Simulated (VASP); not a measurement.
# TiNbB2 (Amm2) in VASP: further runs, part 2 of 2

VASP 6.6.1. The steps go on from the part before.

## Step 3: Single point, PBEsol (strained and its atoms moved)

File INCAR:

```
SYSTEM = TiNbB2
ALGO     = Normal         ! electronic algorithm
EDIFF    = 1E-7           ! SCF threshold, eV
ENCUT    = 520            ! plane-wave cutoff, eV
GGA      = PS             ! functional
ISIF     = 2              ! what is computed and relaxed
ISMEAR   = 0              ! smearing method
LASPH    = .True.         ! aspherical terms in the spheres
LCHARG   = .False.        ! write CHGCAR
LREAL    = .False.        ! projectors in reciprocal space
LWAVE    = .False.        ! write WAVECAR
NBANDS   = 24             ! bands
NELM     = 100            ! most SCF steps
PREC     = Accurate       ! precision mode
SIGMA    = 0.1            ! smearing width, eV
```

File KPOINTS:

```
k-points
0
Gamma
  14 14 14
  0 0 0
```

File POSCAR:

```
TiNbB2
1.0
    3.2622734283      0.0000000000      0.0000000000
    0.0000000000      1.5995779504      4.6292775933
    0.0000000000     -1.5995779504      4.6292775933
Ti Nb B
1 1 2
Direct
    0.0000000000      0.1493456474      0.1493456474
    0.5000000000      0.8519279153      0.8519279153
    0.5000000000      0.5539348527      0.5539348527
    0.0000000000      0.4447915845      0.4447915845
```

Potentials or basis: VASP PAW PBE potentials, release 64 (Ti_sv, Nb_sv, B).

Run with:

```console
$ cat potpaw_PBE.64/Ti_sv/POTCAR potpaw_PBE.64/Nb_sv/POTCAR potpaw_PBE.64/B/POTCAR > POTCAR
$ mpirun -np 1 vasp_std > vasp.out
```

OUTCAR:

```text
SYSTEM = TiNbB2
   EDIFF = 1E-7
   ENCUT = 520
   GGA = PS
   ISIF = 2
   ISMEAR = 0
   LASPH = .True.
   LREAL = .False.
   NELM = 100
   PREC = Accurate

 ion  position               nearest neighbor table
   1  0.000  0.149  0.149-   3 2.45   3 2.45   3 2.45   3 2.45   4 2.48   4 2.48   2 2.96   2 2.96
                             2 2.96   2 2.96
   2  0.500  0.852  0.852-   4 2.44   4 2.44   4 2.44   4 2.44   3 2.46   3 2.46   1 2.96   1 2.96
                             1 2.96   1 2.96
   3  0.500  0.554  0.554-   4 1.92   4 1.92   1 2.45   1 2.45   1 2.45   1 2.45   2 2.46   2 2.46

   4  0.000  0.445  0.445-   3 1.92   3 1.92   2 2.44   2 2.44   2 2.44   2 2.44   1 2.48   1 2.48

  LATTYP: Found a base centered orthorhombic cell.
 ALAT       =     3.1991559008
 B/A-ratio  =     2.8940618944
 C/A-ratio  =     1.0197294316

  Lattice vectors:

 A1 = (   0.0000000000,   1.5995779504,  -4.6292775933)
 A2 = (   0.0000000000,   1.5995779504,   4.6292775933)
 A3 = (   3.2622734283,   0.0000000000,   0.0000000000)

Analysis of symmetry for initial positions (statically):
=====================================================================
 Subroutine PRICEL returns:
 Original cell was already a primitive cell.

 Routine SETGRP: Setting up the symmetry group for a
 base centered orthorhombic supercell.

 Subroutine GETGRP returns: Found  4 space group operations
 (whereof  4 operations were pure point group operations)
 out of a pool of  8 trial point group operations.

The static configuration has the point symmetry C_2v.

Analysis of symmetry for dynamics (positions and initial velocities):
=====================================================================
 Subroutine PRICEL returns:
 Original cell was already a primitive cell.

 Routine SETGRP: Setting up the symmetry group for a
 base centered orthorhombic supercell.

 Subroutine GETGRP returns: Found  4 space group operations
 (whereof  4 operations were pure point group operations)
 out of a pool of  8 trial point group operations.

The dynamic configuration has the point symmetry C_2v.

 Subroutine INISYM returns: Found  4 space group operations
 (whereof  4 operations are pure point group operations),
 and found     1 'primitive' translations

----------------------------------------------------------------------------------------

                                     Primitive cell

  volume of cell :      48.3136

  direct lattice vectors                    reciprocal lattice vectors
     3.262273428  0.000000000  0.000000000     0.306534698  0.000000000  0.000000000
     0.000000000  1.599577950  4.629277593     0.000000000  0.312582453  0.108008213
     0.000000000 -1.599577950  4.629277593     0.000000000 -0.312582453  0.108008213

  length of vectors
     3.262273428  4.897842449  4.897842449     0.306534698  0.330716743  0.330716743

  position of ions in fractional coordinates (direct lattice)
     0.000000000  0.149345647  0.149345647
     0.500000000  0.851927915  0.851927915
     0.500000000  0.553934853  0.553934853
[... 28 lines left out ...]
     0.000000000  0.000000000  0.000000000

 Subroutine IBZKPT returns following result:
 ===========================================

 Found    456 irreducible k-points:

 Following reciprocal coordinates:
            Coordinates               Weight
  0.000000  0.000000  0.000000      1.000000
  0.071429  0.000000  0.000000      2.000000
  0.142857  0.000000  0.000000      2.000000
  0.214286  0.000000  0.000000      2.000000
  0.285714  0.000000  0.000000      2.000000
  0.357143  0.000000  0.000000      2.000000
[... 16 lines left out ...]
  0.428571  0.142857 -0.000000      8.000000
  0.500000  0.142857 -0.000000      4.000000
 [... further k-points ...]
   k-points           NKPTS =    456   k-points in BZ     NKDIM =    456   number of bands    NBANDS=     24
   number of dos      NEDOS =    301   number of ions     NIONS =      4
   total plane-waves  NPLWV =  31104
   dimension x,y,z NGX =    24 NGY =   36 NGZ =   36
   dimension x,y,z NGXF=    48 NGYF=   72 NGZF=   72
   ions per type =               1   1   2
   NGX,Y,Z   is equivalent  to a cutoff of  12.23, 12.22, 12.22 a.u.
   NGXF,Y,Z  is equivalent  to a cutoff of  24.46, 24.44, 24.44 a.u.
 SYSTEM =  TiNbB2
   PREC   = accura    normal or accurate (medium, high low for compatibility)
   ISTART =      0    job   : 0-new  1-cont  2-samecut
   ICHARG =      2    charge: 1-file 2-atom 10-const
   ISPIN  =      1    spin polarized calculation?
   LNONCOLLINEAR =      F non collinear calculations
   LSORBIT =      F    spin-orbit coupling
   LASPH  =      T    aspherical Exc in radial PAW
   ENCUT  =  520.0 eV  38.22 Ry    6.18 a.u.   6.07  9.11  9.11*2*pi/ulx,y,z
   NELM   =    100;   NELMIN=  2; NELMDL= -5     # of ELM steps
   EDIFF  = 0.1E-06   stopping-criterion for ELM
   LREAL  =      F    real-space projection
   EDIFFG = 0.1E-05   stopping-criterion for IOM
   NSW    =      0    number of steps for IOM
   IBRION =     -1    ionic relax: 0-MD 1-quasi-New 2-CG
   NFREE  =      0    steps in history (QN), initial steepest desc. (CG)
   ISIF   =      2    stress and relaxation
   ISYM   =      2    0-nonsym 1-usesym 2-fastsym
   POTIM  = 0.5000    time-step for ionic-motion
   TEBEG  =    0.0;   TEEND  =   0.0 temperature during run
   PSTRESS=    0.0 pullay stress
   NELECT =      31.0000    total number of electrons
   NUPDOWN=      -1.0000    fix difference up-down
   EMIN   =  10.00;   EMAX   =-10.00  energy-range for DOS
   EFERMI =   0.00;   METHOD = LEGACY
   ISMEAR =     0;   SIGMA  =   0.10  broadening in eV -4-tet -1-fermi 0-gaus
   EFERMI_NEDOS =   21; number of points for ismear=-14 and -15
   IALGO  =     38    algorithm
   IMIX   =      4    mixing-type and parameters
     AMIX     =   0.40;   BMIX     =  1.00
     AMIX_MAG =   1.60;   BMIX_MAG =  1.00
  volume/ion in A,a.u.               =      12.08        81.51
  Fermi-wavevector in a.u.,A,eV,Ry     =   1.412014  2.668320 27.127080  1.993784
  Thomas-Fermi vector in A             =   2.533806
   LORBIT       =      0    0 simple, 1 ext, 2 COOP (PROOUT), +10 PAW based schemes
   GGA     = PS    functional components
   LHFCALC =     F    Hartree Fock is set to
   AEXX    =    0.0000 exact exchange contribution
   IVDW    =     0    specifies the selected vdW correction
   LEPSILON=     F    determine dielectric tensor
   LRPA    =     F    only Hartree local field effects (RPA)
 non-spin polarized calculation
 Gauss-broadening in eV      SIGMA  =   0.10
  energy-cutoff  :      520.00
  volume of cell :       48.31
 maximum number of plane-waves:      1330
   NGX = 13   NGY = 19   NGZ = 19

 number of electron      30.9999999 magnetization

 Free energy of the ion-electron system (eV)
  ---------------------------------------------------
  ext. energy  EPLUGINS =         0.00000000
  ---------------------------------------------------
  free energy    TOTEN  =       -36.26100818 eV

  energy without entropy =      -36.25219092  energy(sigma->0) =      -36.25659955

 E-fermi :   8.8225     XC(G=0): -12.3166

 val. band max:        8.8193498972   @ k =   0.0000   0.3571  -0.0000
 cond. band min:       8.8227244001   @ k =   0.0000   0.0714   0.0714
 fundamental gap:      0.0033745028
 Fermi energy:         8.8225101739

 k-point     1 :       0.0000    0.0000    0.0000
  band No.  band energies     occupation
      1     -47.4495      2.00000
      2     -45.5610      2.00000
      3     -23.8521      2.00000
      4     -23.7286      2.00000
      5     -23.7243      2.00000
      6     -21.6814      2.00000
[... 637 lines left out ...]
     23      14.6343      0.00000
     24      14.7452      0.00000

 [... further k-points ...]

------------------------ aborting loop because EDIFF is reached ----------------------------------------

  FORCE on cell =-STRESS in cart. coord.  units (eV):
  Direction    XX          YY          ZZ          XY          YZ          ZX
  --------------------------------------------------------------------------------------
  -------------------------------------------------------------------------------------
  Total       -8.5485586     -2.1351889     -9.3532050      0.0000000      0.0000000      0.0000000
  in kB     -283.4878761    -70.8072776   -310.1716124      0.0000000      0.0000000      0.0000000
  external PRESSURE =    -221.4889220 kB  Pullay stress =       0.0000000 kB

 VOLUME and BASIS-vectors are now :
 -----------------------------------------------------------------------------
  energy-cutoff  :      520.00
  volume of cell :       48.31
      direct lattice vectors                 reciprocal lattice vectors
     3.262273428  0.000000000  0.000000000     0.306534698  0.000000000  0.000000000
     0.000000000  1.599577950  4.629277593     0.000000000  0.312582453  0.108008213
     0.000000000 -1.599577950  4.629277593     0.000000000 -0.312582453  0.108008213

 POSITION                                       TOTAL-FORCE (eV/Angst)
 -----------------------------------------------------------------------------------
      0.00000      0.00000      1.38272         0.000000      0.000000     -0.717012
      1.63114      0.00000      7.88762         0.000000      0.000000      0.568156
      1.63114      0.00000      5.12864         0.000000      0.000000     -0.093270
      0.00000      0.00000      4.11813         0.000000      0.000000      0.242125
 -----------------------------------------------------------------------------------
    total drift:                                0.000000      0.000000     -0.000148

  FREE ENERGIE OF THE ION-ELECTRON SYSTEM (eV)
  ---------------------------------------------------
  free  energy   TOTEN  =       -36.2610081809 eV

  energy  without entropy=      -36.2521909160  energy(sigma->0) =      -36.25659955
```

Wall time 3.5 min (1 thread of Intel Xeon 6975P-C (Granite Rapids), shared host); peak memory 0.62 GiB.

What came out:

* Free energy: -36.2610 eV
* Pressure: -22.1 GPa
* Largest force: 0.717 eV/Å
* Band gap on the k mesh: zero (an odd number of electrons rules out a gap without spin polarisation)

Forces on the atoms (eV/Å):
```
Ti   0.000  0.000 -0.717
Nb   0.000  0.000  0.568
B    0.000  0.000 -0.093
B    0.000  0.000  0.242
```

Stress tensor (GPa, compression positive):
```
-28.35   0.00   0.00
  0.00  -7.08   0.00
  0.00   0.00 -31.02
```

Caveat: the cell differs from its parent crystal (strained and its atoms moved); the pressure is far from zero, so the cell isn’t at rest at this level; the potentials were made for another functional, which shifts forces and pressure.
